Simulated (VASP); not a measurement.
# CuSe (P4/nmm) in VASP: notebook

Runs on CuSe. Level: r2SCAN. Tasks: single point, relaxation of volume and atoms at fixed shape.

All numbers are computed with VASP 6.6.1; they aren't measurements. Logs are shortened: lines on timing, memory, paths and dates and some standing lists are left out, and cuts for length are marked.

### 1 The cell of the first run

The structure is tetragonal, space group P4/nmm (No. 129). The conventional cell has a = 3.792 Å, b = 3.792 Å, c = 5.464 Å, α = 90.00°, β = 90.00°, γ = 90.00°. Within 3.2 Å of Cu (site symmetry -4m2) lie 4 Se at 2.41 Å and 4 Cu at 2.68 Å. Se (site symmetry 4mm) has 4 Cu at 2.41 Å within 3.2 Å.

### 2 Single point, r2SCAN

File POSCAR:

```
CuSe
1.0
    3.7922199386      0.0000000000      0.0000000000
    0.0000000000      3.7922199386      0.0000000000
    0.0000000000      0.0000000000      5.4637552736
Cu Se
2 2
Direct
    0.0000000000      0.0000000000      0.0000000000
    0.5000000000      0.5000000000      0.0000000000
    0.5000000000      0.0000000000      0.7272461059
    0.0000000000      0.5000000000      0.2727538941
```

File INCAR.step1:

```
PREC = Accurate
ENCUT = 520
ISMEAR = -1
SIGMA = 0.02
LREAL = F
LASPH = T
NELM = 60
NBANDS = 25
GGA = PE
ALGO = Normal
EDIFF = 1E-4
LWAVE = T
LCHARG = F
```

File INCAR.step2:

```
PREC = Accurate
ENCUT = 520
EDIFF = 1E-7
ISMEAR = -1
SIGMA = 0.02
LREAL = F
LASPH = T
NELM = 60
ALGO = Normal
ISIF = 2
LWAVE = F
LCHARG = T
METAGGA = R2SCAN
LMIXTAU = T
LELF = T
LVHAR = T
NBANDS = 25
ISTART = 1
```

File KPOINTS:

```
regular mesh
0
Gamma
  5 5 3
```

Potentials or basis: VASP PAW PBE potentials, release 64 (Cu, Se).

Run with:

```console
$ cat potpaw_PBE.64/Cu/POTCAR potpaw_PBE.64/Se/POTCAR > POTCAR
$ cp INCAR.step1 INCAR
$ mpirun -np 1 vasp_std > vasp.out
$ cp INCAR.step2 INCAR
$ mpirun -np 1 vasp_std > vasp.out
```

OUTCAR:

```text
PREC = Accurate
   ENCUT = 520
   EDIFF = 1E-7
   ISMEAR = -1
   LREAL = F
   LASPH = T
   NELM = 60
   ISIF = 2
   METAGGA = R2SCAN
   ISTART = 1

 ion  position               nearest neighbor table
   1  0.000  0.000  0.000-   3 2.41   4 2.41   4 2.41   3 2.41   2 2.68   2 2.68   2 2.68   2 2.68

   2  0.500  0.500  0.000-   3 2.41   4 2.41   3 2.41   4 2.41   1 2.68   1 2.68   1 2.68   1 2.68

   3  0.500  0.000  0.727-   1 2.41   2 2.41   2 2.41   1 2.41
   4  0.000  0.500  0.273-   1 2.41   2 2.41   1 2.41   2 2.41

  LATTYP: Found a simple tetragonal cell.
 ALAT       =     3.7922199386
 C/A-ratio  =     1.4407801663

  Lattice vectors:

 A1 = (   3.7922199386,   0.0000000000,   0.0000000000)
 A2 = (   0.0000000000,   3.7922199386,   0.0000000000)
 A3 = (   0.0000000000,   0.0000000000,   5.4637552736)

Analysis of symmetry for initial positions (statically):
=====================================================================
 Subroutine PRICEL returns:
 Original cell was already a primitive cell.

 Routine SETGRP: Setting up the symmetry group for a
 simple tetragonal supercell.

 Subroutine GETGRP returns: Found 16 space group operations
 (whereof  8 operations were pure point group operations)
 out of a pool of 16 trial point group operations.

The static configuration has the point symmetry D_2d.
 The point group associated with its full space group is D_4h.

Analysis of symmetry for dynamics (positions and initial velocities):
=====================================================================
 Subroutine PRICEL returns:
 Original cell was already a primitive cell.

 Routine SETGRP: Setting up the symmetry group for a
 simple tetragonal supercell.

 Subroutine GETGRP returns: Found 16 space group operations
 (whereof  8 operations were pure point group operations)
 out of a pool of 16 trial point group operations.

The dynamic configuration has the point symmetry D_2d.
 The point group associated with its full space group is D_4h.

 Subroutine INISYM returns: Found 16 space group operations
 (whereof  8 operations are pure point group operations),
 and found     1 'primitive' translations

----------------------------------------------------------------------------------------

                                     Primitive cell

  volume of cell :      78.5739

  direct lattice vectors                    reciprocal lattice vectors
     3.792219939  0.000000000  0.000000000     0.263697786  0.000000000  0.000000000
     0.000000000  3.792219939  0.000000000     0.000000000  0.263697786  0.000000000
     0.000000000  0.000000000  5.463755274     0.000000000  0.000000000  0.183024303

  length of vectors
     3.792219939  3.792219939  5.463755274     0.263697786  0.263697786  0.183024303

  position of ions in fractional coordinates (direct lattice)
     0.000000000  0.000000000  0.000000000
     0.500000000  0.500000000  0.000000000
     0.500000000  0.000000000  0.727246106
     0.000000000  0.500000000  0.272753894

  ion indices of the primitive-cell ions
   primitive index   ion index
                 1           1
                 2           2
                 3           3
                 4           4

----------------------------------------------------------------------------------------

 KPOINTS: regular mesh

Automatic generation of k-mesh.
 Grid dimensions read from file:
 generate k-points for:    5    5    3

 Generating k-lattice:

  Cartesian coordinates                     Fractional coordinates (reciprocal lattice)
     0.052739557  0.000000000  0.000000000     0.200000000  0.000000000  0.000000000
     0.000000000  0.052739557  0.000000000     0.000000000  0.200000000  0.000000000
     0.000000000  0.000000000  0.061008101     0.000000000  0.000000000  0.333333333

  Length of vectors
     0.052739557  0.052739557  0.061008101

  Shift w.r.t. Gamma in fractional coordinates (k-lattice)
     0.000000000  0.000000000  0.000000000

 Subroutine IBZKPT returns following result:
 ===========================================

 Found     12 irreducible k-points:

 Following reciprocal coordinates:
            Coordinates               Weight
  0.000000  0.000000  0.000000      1.000000
  0.200000  0.000000  0.000000      4.000000
  0.400000  0.000000  0.000000      4.000000
  0.200000  0.200000  0.000000      4.000000
  0.400000  0.200000  0.000000      8.000000
  0.400000  0.400000  0.000000      4.000000
  0.000000  0.000000  0.333333      2.000000
  0.200000  0.000000  0.333333      8.000000
  0.400000  0.000000  0.333333      8.000000
  0.200000  0.200000  0.333333      8.000000
  0.400000  0.200000  0.333333     16.000000
  0.400000  0.400000  0.333333      8.000000
   k-points           NKPTS =     12   k-points in BZ     NKDIM =     12   number of bands    NBANDS=     25
   number of dos      NEDOS =    301   number of ions     NIONS =      4
   total plane-waves  NPLWV =  32928
   dimension x,y,z NGX =    28 NGY =   28 NGZ =   42
   dimension x,y,z NGXF=    56 NGYF=   56 NGZF=   84
   ions per type =               2   2
   NGX,Y,Z   is equivalent  to a cutoff of  12.27, 12.27, 12.78 a.u.
   NGXF,Y,Z  is equivalent  to a cutoff of  24.55, 24.55, 25.56 a.u.
 SYSTEM =  unknown system
   PREC   = accura    normal or accurate (medium, high low for compatibility)
   ISTART =      1    job   : 0-new  1-cont  2-samecut
   ICHARG =      0    charge: 1-file 2-atom 10-const
   ISPIN  =      1    spin polarized calculation?
   LNONCOLLINEAR =      F non collinear calculations
   LSORBIT =      F    spin-orbit coupling
   LASPH  =      T    aspherical Exc in radial PAW
   ENCUT  =  520.0 eV  38.22 Ry    6.18 a.u.   7.05  7.05 10.16*2*pi/ulx,y,z
   NELM   =     60;   NELMIN=  2; NELMDL=  0     # of ELM steps
   EDIFF  = 0.1E-06   stopping-criterion for ELM
   LREAL  =      F    real-space projection
   EDIFFG = 0.1E-05   stopping-criterion for IOM
   NSW    =      0    number of steps for IOM
   IBRION =     -1    ionic relax: 0-MD 1-quasi-New 2-CG
   NFREE  =      0    steps in history (QN), initial steepest desc. (CG)
   ISIF   =      2    stress and relaxation
   ISYM   =      2    0-nonsym 1-usesym 2-fastsym
   POTIM  = 0.5000    time-step for ionic-motion
   TEBEG  =    0.0;   TEEND  =   0.0 temperature during run
   PSTRESS=    0.0 pullay stress
   NELECT =      34.0000    total number of electrons
   NUPDOWN=      -1.0000    fix difference up-down
   EMIN   =  10.00;   EMAX   =-10.00  energy-range for DOS
   EFERMI =   0.00;   METHOD = LEGACY
   ISMEAR =    -1;   SIGMA  =   0.02  broadening in eV -4-tet -1-fermi 0-gaus
   EFERMI_NEDOS =   21; number of points for ismear=-14 and -15
   IALGO  =     38    algorithm
   IMIX   =      4    mixing-type and parameters
     AMIX     =   0.40;   BMIX     =  1.00
     AMIX_MAG =   1.60;   BMIX_MAG =  1.00
  volume/ion in A,a.u.               =      19.64       132.56
  Fermi-wavevector in a.u.,A,eV,Ry     =   1.238250  2.339953 20.861314  1.533263
  Thomas-Fermi vector in A             =   2.372783
   LORBIT       =      0    0 simple, 1 ext, 2 COOP (PROOUT), +10 PAW based schemes
   METAGGA = R2SCAN    functional components
   LHFCALC =     F    Hartree Fock is set to
   AEXX    =    0.0000 exact exchange contribution
   IVDW    =     0    specifies the selected vdW correction
   LEPSILON=     F    determine dielectric tensor
   LRPA    =     F    only Hartree local field effects (RPA)
 non-spin polarized calculation
  energy-cutoff  :      520.00
  volume of cell :       78.57
 maximum number of plane-waves:      2132
   NGX = 15   NGY = 15   NGZ = 21

 number of electron      33.9999989 magnetization

 Free energy of the ion-electron system (eV)
  ---------------------------------------------------
  ext. energy  EPLUGINS =         0.00000000
  ---------------------------------------------------
  free energy    TOTEN  =       -50.79578905 eV

  energy without entropy =      -50.78608053  energy(sigma->0) =      -50.79093479

 E-fermi :   3.5612     XC(G=0): -10.5793

 val. band max:        3.5474186708   @ k =   0.4000   0.0000   0.3333
 cond. band min:       3.5660561696   @ k =   0.4000   0.2000   0.3333
 fundamental gap:      0.0186374988
 Fermi energy:         3.5612179378

 k-point     1 :       0.0000    0.0000    0.0000
  band No.  band energies     occupation
      1     -10.9188      2.00000
      2      -9.5332      2.00000
      3      -2.2520      2.00000
      4      -0.6272      2.00000
      5      -0.5914      2.00000
      6      -0.5914      2.00000
[... 17 lines left out ...]
     24      11.0522      0.00000
     25      16.0499      0.00000

 k-point     2 :       0.2000    0.0000    0.0000
  band No.  band energies     occupation
      1     -10.6976      2.00000
      2      -9.5346      2.00000
      3      -1.9169      2.00000
      4      -0.8287      2.00000
      5      -0.5582      2.00000
      6      -0.4913      2.00000
[... 17 lines left out ...]
     24      11.7169      0.00000
     25      14.5609      0.00000

 k-point     3 :       0.4000    0.0000    0.0000
  band No.  band energies     occupation
      1     -10.1667      2.00000
      2      -9.6921      2.00000
      3      -1.3185      2.00000
      4      -1.2259      2.00000
      5      -1.0290      2.00000
      6      -0.4157      2.00000
[... 17 lines left out ...]
     24      12.9956      0.00000
     25      13.2495      0.00000

 k-point     4 :       0.2000    0.2000    0.0000
  band No.  band energies     occupation
      1     -10.4898      2.00000
      2      -9.5127      2.00000
      3      -1.6158      2.00000
      4      -1.1303      2.00000
      5      -0.7428      2.00000
      6      -0.3660      2.00000
[... 17 lines left out ...]
     24      12.2164      0.00000
     25      12.7855      0.00000
[... 141 lines left out ...]
 k-point    10 :       0.2000    0.2000    0.3333
  band No.  band energies     occupation
      1     -10.2815      2.00000
      2      -9.7577      2.00000
      3      -1.6567      2.00000
      4      -1.2184      2.00000
      5      -0.6414      2.00000
      6      -0.4263      2.00000
[... 17 lines left out ...]
     24      11.7987      0.00000
     25      12.7356      0.00000

 k-point    11 :       0.4000    0.2000    0.3333
  band No.  band energies     occupation
      1      -9.9002      2.00000
      2      -9.6854      2.00000
      3      -1.8707      2.00000
      4      -1.6036      2.00000
      5      -0.6359      2.00000
      6      -0.4269      2.00000
[... 17 lines left out ...]
     24      12.9591      0.00000
     25      13.5520      0.00000

 k-point    12 :       0.4000    0.4000    0.3333
  band No.  band energies     occupation
      1      -9.6179      2.00000
      2      -9.5305      2.00000
      3      -1.9209      2.00000
      4      -1.7556      2.00000
      5      -0.5019      2.00000
      6      -0.2914      2.00000
[... 17 lines left out ...]
     24      13.9428      0.00000
     25      14.1275      0.00000

------------------------ aborting loop because EDIFF is reached ----------------------------------------

  FORCE on cell =-STRESS in cart. coord.  units (eV):
  Direction    XX          YY          ZZ          XY          YZ          ZX
  --------------------------------------------------------------------------------------
  -------------------------------------------------------------------------------------
  Total        0.1405097      0.1405097     -0.0410806      0.0000000      0.0000000      0.0000000
  in kB        2.8650919      2.8650919     -0.8376626      0.0000000      0.0000000      0.0000000
  external PRESSURE =       1.6308404 kB  Pullay stress =       0.0000000 kB

 VOLUME and BASIS-vectors are now :
 -----------------------------------------------------------------------------
  energy-cutoff  :      520.00
  volume of cell :       78.57
      direct lattice vectors                 reciprocal lattice vectors
     3.792219939  0.000000000  0.000000000     0.263697786  0.000000000  0.000000000
     0.000000000  3.792219939  0.000000000     0.000000000  0.263697786  0.000000000
     0.000000000  0.000000000  5.463755274     0.000000000  0.000000000  0.183024303

 POSITION                                       TOTAL-FORCE (eV/Angst)
 -----------------------------------------------------------------------------------
      0.00000      0.00000      0.00000         0.000000     -0.000000      0.000000
      1.89611      1.89611      0.00000        -0.000000      0.000000      0.000000
      1.89611      0.00000      3.97349         0.000000      0.000000     -0.052531
      0.00000      1.89611      1.49026         0.000000     -0.000000      0.052531
 -----------------------------------------------------------------------------------
    total drift:                                0.000000      0.000000     -0.000000

  FREE ENERGIE OF THE ION-ELECTRON SYSTEM (eV)
  ---------------------------------------------------
  free  energy   TOTEN  =       -50.7957890508 eV

  energy  without entropy=      -50.7860805277  energy(sigma->0) =      -50.79093479
```

Wall time 4 min (1 thread of Intel Xeon 8259CL, shared host); peak memory 0.19 GiB.

What came out:

| Property | Result |
| --- | --- |
| Free energy | -50.7958 eV |
| Pressure | 0.2 GPa |
| Largest force | 0.053 eV/Å |
| Band gap on the k mesh | zero (bands 17 and 18 overlap by 2.33 eV) |

Forces on the atoms (eV/Å):
```
Cu   0.000  0.000  0.000
Cu   0.000  0.000  0.000
Se   0.000  0.000 -0.053
Se   0.000  0.000  0.053
```

Caveat: the k points lie up to 0.38 Å⁻¹ apart, too coarse for converged energies and pressures of a metal; the PAW data sets were made with another functional, which shifts forces and pressure a little.

(Continued in part 2 of 2.)

The gap in the log of VASP goes by the Fermi energy; the results here count the filled bands.